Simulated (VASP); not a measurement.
# SrMg (Fm-3m) in VASP: single point with r2SCAN

Aim: the single point of SrMg with r2SCAN.

Everything below comes from runs of VASP 6.6.1. Logs are shortened: lines on timing, memory, paths and dates and some standing lists are left out, and cuts for length are marked.

## 1. The cell of the first run

The structure is cubic, space group Fm-3m (No. 225). Conventional cell: a = 6.191 Å, b = 6.191 Å, c = 6.191 Å, α = 90.00°, β = 90.00°, γ = 90.00°. Within 4.1 Å of Sr (site symmetry m-3m) lie 6 Mg at 3.10 Å. Within 4.1 Å of Mg (site symmetry m-3m) lie 6 Sr at 3.10 Å.

## 2. Single point, r2SCAN

File POSCAR:

```
SrMg
1.0
    4.1272427351      1.0318106838      1.0318106838
    1.0318106838      4.1272427351      1.0318106838
    1.0318106838      1.0318106838      4.1272427351
Sr Mg
1 1
Direct
    0.5000000000      0.5000000000      0.5000000000
    0.0000000000      0.0000000000      0.0000000000
```

File INCAR.step1:

```
SYSTEM = SrMg
  PREC = Accurate
  ENCUT = 520
  ISMEAR = 0
  SIGMA = 0.15
  LREAL = .FALSE.
  LASPH = .TRUE.
  NELM = 80
  NBANDS = 13
  GGA = PE
  ALGO = Normal
  EDIFF = 1E-4
  LWAVE = .TRUE.
  LCHARG = .FALSE.
```

File INCAR.step2:

```
SYSTEM = SrMg
  PREC = Accurate
  ENCUT = 520
  EDIFF = 1E-6
  ISMEAR = 0
  SIGMA = 0.15
  LREAL = .FALSE.
  LASPH = .TRUE.
  NELM = 80
  ALGO = Normal
  ISIF = 2
  LWAVE = .FALSE.
  LCHARG = .TRUE.
  METAGGA = R2SCAN
  LMIXTAU = .TRUE.
  LELF = .TRUE.
  LVHAR = .TRUE.
  NBANDS = 13
  ISTART = 1
```

File KPOINTS:

```
regular mesh
0
G
  14 14 14
  0 0 0
```

Potentials or basis: VASP PAW PBE potentials, release 64 (Sr_sv, Mg).

Command:

```sh
$ cat potpaw_PBE.64/Sr_sv/POTCAR potpaw_PBE.64/Mg/POTCAR > POTCAR
$ cp INCAR.step1 INCAR
$ mpirun -np 1 vasp_std > vasp.out
$ cp INCAR.step2 INCAR
$ mpirun -np 1 vasp_std > vasp.out
```

OUTCAR:

```text
SYSTEM = SrMg
   PREC = Accurate
   ENCUT = 520
   EDIFF = 1E-6
   ISMEAR = 0
   LREAL = .FALSE.
   LASPH = .TRUE.
   NELM = 80
   ISIF = 2
   METAGGA = R2SCAN
   ISTART = 1

 ion  position               nearest neighbor table
   1  0.500  0.500  0.500-   2 3.10   2 3.10   2 3.10   2 3.10   2 3.10   2 3.10
   2  0.000  0.000  0.000-   1 3.10   1 3.10   1 3.10   1 3.10   1 3.10   1 3.10

  LATTYP: Found a face centered cubic cell.
 ALAT       =     6.1908641027

  Lattice vectors:

 A1 = (   4.1272427351,   1.0318106838,   1.0318106838)
 A2 = (   1.0318106838,   4.1272427351,   1.0318106838)
 A3 = (   1.0318106838,   1.0318106838,   4.1272427351)

Analysis of symmetry for initial positions (statically):
=====================================================================
 Subroutine PRICEL returns:
 Original cell was already a primitive cell.

 Routine SETGRP: Setting up the symmetry group for a
 face centered cubic supercell.

 Subroutine GETGRP returns: Found 48 space group operations
 (whereof 48 operations were pure point group operations)
 out of a pool of 48 trial point group operations.

The static configuration has the point symmetry O_h .

Analysis of symmetry for dynamics (positions and initial velocities):
=====================================================================
 Subroutine PRICEL returns:
 Original cell was already a primitive cell.

 Routine SETGRP: Setting up the symmetry group for a
 face centered cubic supercell.

 Subroutine GETGRP returns: Found 48 space group operations
 (whereof 48 operations were pure point group operations)
 out of a pool of 48 trial point group operations.

The dynamic configuration has the point symmetry O_h .

 Subroutine INISYM returns: Found 48 space group operations
 (whereof 48 operations are pure point group operations),
 and found     1 'primitive' translations

----------------------------------------------------------------------------------------

                                     Primitive cell

  volume of cell :      59.3190

  direct lattice vectors                    reciprocal lattice vectors
     4.127242735  1.031810684  1.031810684     0.269213900 -0.053842780 -0.053842780
     1.031810684  4.127242735  1.031810684    -0.053842780  0.269213900 -0.053842780
     1.031810684  1.031810684  4.127242735    -0.053842780 -0.053842780  0.269213900

  length of vectors
     4.377601988  4.377601988  4.377601988     0.279775291  0.279775291  0.279775291

  position of ions in fractional coordinates (direct lattice)
     0.500000000  0.500000000  0.500000000
     0.000000000  0.000000000  0.000000000

  ion indices of the primitive-cell ions
   primitive index   ion index
                 1           1
                 2           2

----------------------------------------------------------------------------------------

 KPOINTS: regular mesh

Automatic generation of k-mesh.
 Grid dimensions read from file:
 generate k-points for:   14   14   14

 Generating k-lattice:

  Cartesian coordinates                     Fractional coordinates (reciprocal lattice)
     0.019229564 -0.003845913 -0.003845913     0.071428571  0.000000000  0.000000000
    -0.003845913  0.019229564 -0.003845913     0.000000000  0.071428571  0.000000000
    -0.003845913 -0.003845913  0.019229564     0.000000000  0.000000000  0.071428571

  Length of vectors
     0.019983949  0.019983949  0.019983949

  Shift w.r.t. Gamma in fractional coordinates (k-lattice)
     0.000000000  0.000000000  0.000000000

 Subroutine IBZKPT returns following result:
 ===========================================

 Found    104 irreducible k-points:

 Following reciprocal coordinates:
            Coordinates               Weight
  0.000000  0.000000  0.000000      1.000000
  0.071429 -0.000000 -0.000000      8.000000
  0.142857  0.000000  0.000000      8.000000
  0.214286 -0.000000 -0.000000      8.000000
  0.285714 -0.000000 -0.000000      8.000000
  0.357143  0.000000 -0.000000      8.000000
[... 16 lines left out ...]
  0.214286  0.142857 -0.000000     24.000000
  0.285714  0.142857 -0.000000     24.000000
 [... further k-points ...]
   k-points           NKPTS =    104   k-points in BZ     NKDIM =    104   number of bands    NBANDS=     13
   number of dos      NEDOS =    301   number of ions     NIONS =      2
   total plane-waves  NPLWV =  46656
   dimension x,y,z NGX =    36 NGY =   36 NGZ =   36
   dimension x,y,z NGXF=    72 NGYF=   72 NGZF=   72
   ions per type =               1   1
   NGX,Y,Z   is equivalent  to a cutoff of  13.67, 13.67, 13.67 a.u.
   NGXF,Y,Z  is equivalent  to a cutoff of  27.34, 27.34, 27.34 a.u.
 SYSTEM =  SrMg
   PREC   = accura    normal or accurate (medium, high low for compatibility)
   ISTART =      1    job   : 0-new  1-cont  2-samecut
   ICHARG =      0    charge: 1-file 2-atom 10-const
   ISPIN  =      1    spin polarized calculation?
   LNONCOLLINEAR =      F non collinear calculations
   LSORBIT =      F    spin-orbit coupling
   LASPH  =      T    aspherical Exc in radial PAW
   ENCUT  =  520.0 eV  38.22 Ry    6.18 a.u.   8.14  8.14  8.14*2*pi/ulx,y,z
   NELM   =     80;   NELMIN=  2; NELMDL=  0     # of ELM steps
   EDIFF  = 0.1E-05   stopping-criterion for ELM
   LREAL  =      F    real-space projection
   EDIFFG = 0.1E-04   stopping-criterion for IOM
   NSW    =      0    number of steps for IOM
   IBRION =     -1    ionic relax: 0-MD 1-quasi-New 2-CG
   NFREE  =      0    steps in history (QN), initial steepest desc. (CG)
   ISIF   =      2    stress and relaxation
   ISYM   =      2    0-nonsym 1-usesym 2-fastsym
   POTIM  = 0.5000    time-step for ionic-motion
   TEBEG  =    0.0;   TEEND  =   0.0 temperature during run
   PSTRESS=    0.0 pullay stress
   NELECT =      12.0000    total number of electrons
   NUPDOWN=      -1.0000    fix difference up-down
   EMIN   =  10.00;   EMAX   =-10.00  energy-range for DOS
   EFERMI =   0.00;   METHOD = LEGACY
   ISMEAR =     0;   SIGMA  =   0.15  broadening in eV -4-tet -1-fermi 0-gaus
   EFERMI_NEDOS =   21; number of points for ismear=-14 and -15
   IALGO  =     38    algorithm
   IMIX   =      4    mixing-type and parameters
     AMIX     =   0.40;   BMIX     =  1.00
     AMIX_MAG =   1.60;   BMIX_MAG =  1.00
  volume/ion in A,a.u.               =      29.66       200.15
  Fermi-wavevector in a.u.,A,eV,Ry     =   0.961031  1.816085 12.566071  0.923580
  Thomas-Fermi vector in A             =   2.090367
   LORBIT       =      0    0 simple, 1 ext, 2 COOP (PROOUT), +10 PAW based schemes
   METAGGA = R2SCAN    functional components
   LHFCALC =     F    Hartree Fock is set to
   AEXX    =    0.0000 exact exchange contribution
   IVDW    =     0    specifies the selected vdW correction
   LEPSILON=     F    determine dielectric tensor
   LRPA    =     F    only Hartree local field effects (RPA)
 non-spin polarized calculation
 Gauss-broadening in eV      SIGMA  =   0.15
  energy-cutoff  :      520.00
  volume of cell :       59.32
 maximum number of plane-waves:      1639
 NGX is ok and might be reduce to    36
   NGX = 17   NGY = 17   NGZ = 17

 number of electron      12.0000000 magnetization

 Free energy of the ion-electron system (eV)
  ---------------------------------------------------
  ext. energy  EPLUGINS =         0.00000000
  ---------------------------------------------------
  free energy    TOTEN  =       -17.98721735 eV

  energy without entropy =      -17.96414696  energy(sigma->0) =      -17.97568216

 E-fermi :   2.6660     XC(G=0):  -9.1556

 val. band max:        2.6196969900   @ k =  -0.4286   0.3571   0.1429
 cond. band min:       2.6661428185   @ k =  -0.2857   0.2857   0.0714
 fundamental gap:      0.0464458285
 Fermi energy:         2.6659744528

 k-point     1 :       0.0000    0.0000    0.0000
  band No.  band energies     occupation
      1     -34.1324      2.00000
      2     -15.5317      2.00000
      3     -15.5317      2.00000
      4     -15.5317      2.00000
      5      -2.7317      2.00000
      6       4.9850      0.00000
      7       4.9850      0.00000
      8       4.9850      0.00000
      9       6.1613      0.00000
     10       6.1613      0.00000
     11       8.3053      0.00000
     12       8.3053      0.00000
     13       8.3053      0.00000

 k-point     2 :       0.0714   -0.0000   -0.0000
  band No.  band energies     occupation
      1     -34.1317      2.00000
      2     -15.5429      2.00000
      3     -15.5331      2.00000
      4     -15.5331      2.00000
      5      -2.6496      2.00000
      6       4.7643      0.00000
      7       5.0102      0.00000
      8       5.0102      0.00000
      9       5.9998      0.00000
     10       5.9998      0.00000
     11       8.2329      0.00000
     12       8.6131      0.00000
     13       8.6131      0.00000

 k-point     3 :       0.1429    0.0000    0.0000
  band No.  band energies     occupation
      1     -34.1299      2.00000
      2     -15.5743      2.00000
      3     -15.5370      2.00000
      4     -15.5370      2.00000
      5      -2.4079      2.00000
      6       4.2239      0.00000
      7       4.9777      0.00000
      8       4.9777      0.00000
      9       5.8254      0.00000
     10       5.8254      0.00000
     11       8.0222      0.00000
     12       9.3256      0.00000
     13       9.3256      0.00000
[... 305 lines left out ...]
 k-point    23 :       0.2143    0.1429   -0.0000
  band No.  band energies     occupation
      1     -34.1270      2.00000
      2     -15.6019      2.00000
      3     -15.5532      2.00000
      4     -15.5515      2.00000
      5      -2.0270      2.00000
      6       3.9320      0.00000
      7       4.2792      0.00000
      8       4.9409      0.00000
      9       5.1769      0.00000
     10       6.4597      0.00000
     11       8.8066      0.00000
     12       9.2953      0.00000
     13      10.0667      0.00000

 k-point    24 :       0.2857    0.1429   -0.0000
  band No.  band energies     occupation
      1     -34.1243      2.00000
      2     -15.6414      2.00000
      3     -15.5604      2.00000
      4     -15.5581      2.00000
      5      -1.6138      2.00000
      6       3.2998      0.00000
      7       3.9214      0.00000
      8       4.7629      0.00000
      9       5.5195      0.00000
     10       6.7416      0.00000
     11       8.5945      0.00000
     12       9.8457      0.00000
     13      10.9531      0.00000

 [... further k-points ...]
[... 5 lines left out ...]
  --------------------------------------------------------------------------------------
  -------------------------------------------------------------------------------------
  Total        4.4390597      4.4390597      4.4390597      0.0000000      0.0000000      0.0000000
  in kB      119.8968428    119.8968428    119.8968428      0.0000000      0.0000000      0.0000000
  external PRESSURE =     119.8968428 kB  Pullay stress =       0.0000000 kB

 VOLUME and BASIS-vectors are now :
 -----------------------------------------------------------------------------
  energy-cutoff  :      520.00
  volume of cell :       59.32
      direct lattice vectors                 reciprocal lattice vectors
     4.127242735  1.031810684  1.031810684     0.269213900 -0.053842780 -0.053842780
     1.031810684  4.127242735  1.031810684    -0.053842780  0.269213900 -0.053842780
     1.031810684  1.031810684  4.127242735    -0.053842780 -0.053842780  0.269213900

 POSITION                                       TOTAL-FORCE (eV/Angst)
 -----------------------------------------------------------------------------------
      3.09543      3.09543      3.09543         0.000000     -0.000000      0.000000
      0.00000      0.00000      0.00000        -0.000000      0.000000     -0.000000
 -----------------------------------------------------------------------------------
    total drift:                                0.000000      0.000000      0.000000

  FREE ENERGIE OF THE ION-ELECTRON SYSTEM (eV)
  ---------------------------------------------------
  free  energy   TOTEN  =       -17.9872173521 eV

  energy  without entropy=      -17.9641469629  energy(sigma->0) =      -17.97568216
```

It took 3.5 min on 1 thread of Intel Xeon Platinum 8488C (Sapphire Rapids), shared host; peak memory 0.28 GiB.

What came out:

- Free energy: -17.9872 eV
- Pressure: 12.0 GPa
- Band gap on the k mesh: zero (band 6 reaches 4.99 eV, above the bottom of band 7 at 2.27 eV)

Caveat: the PAW data sets were made with another functional, which shifts forces and pressure a little.
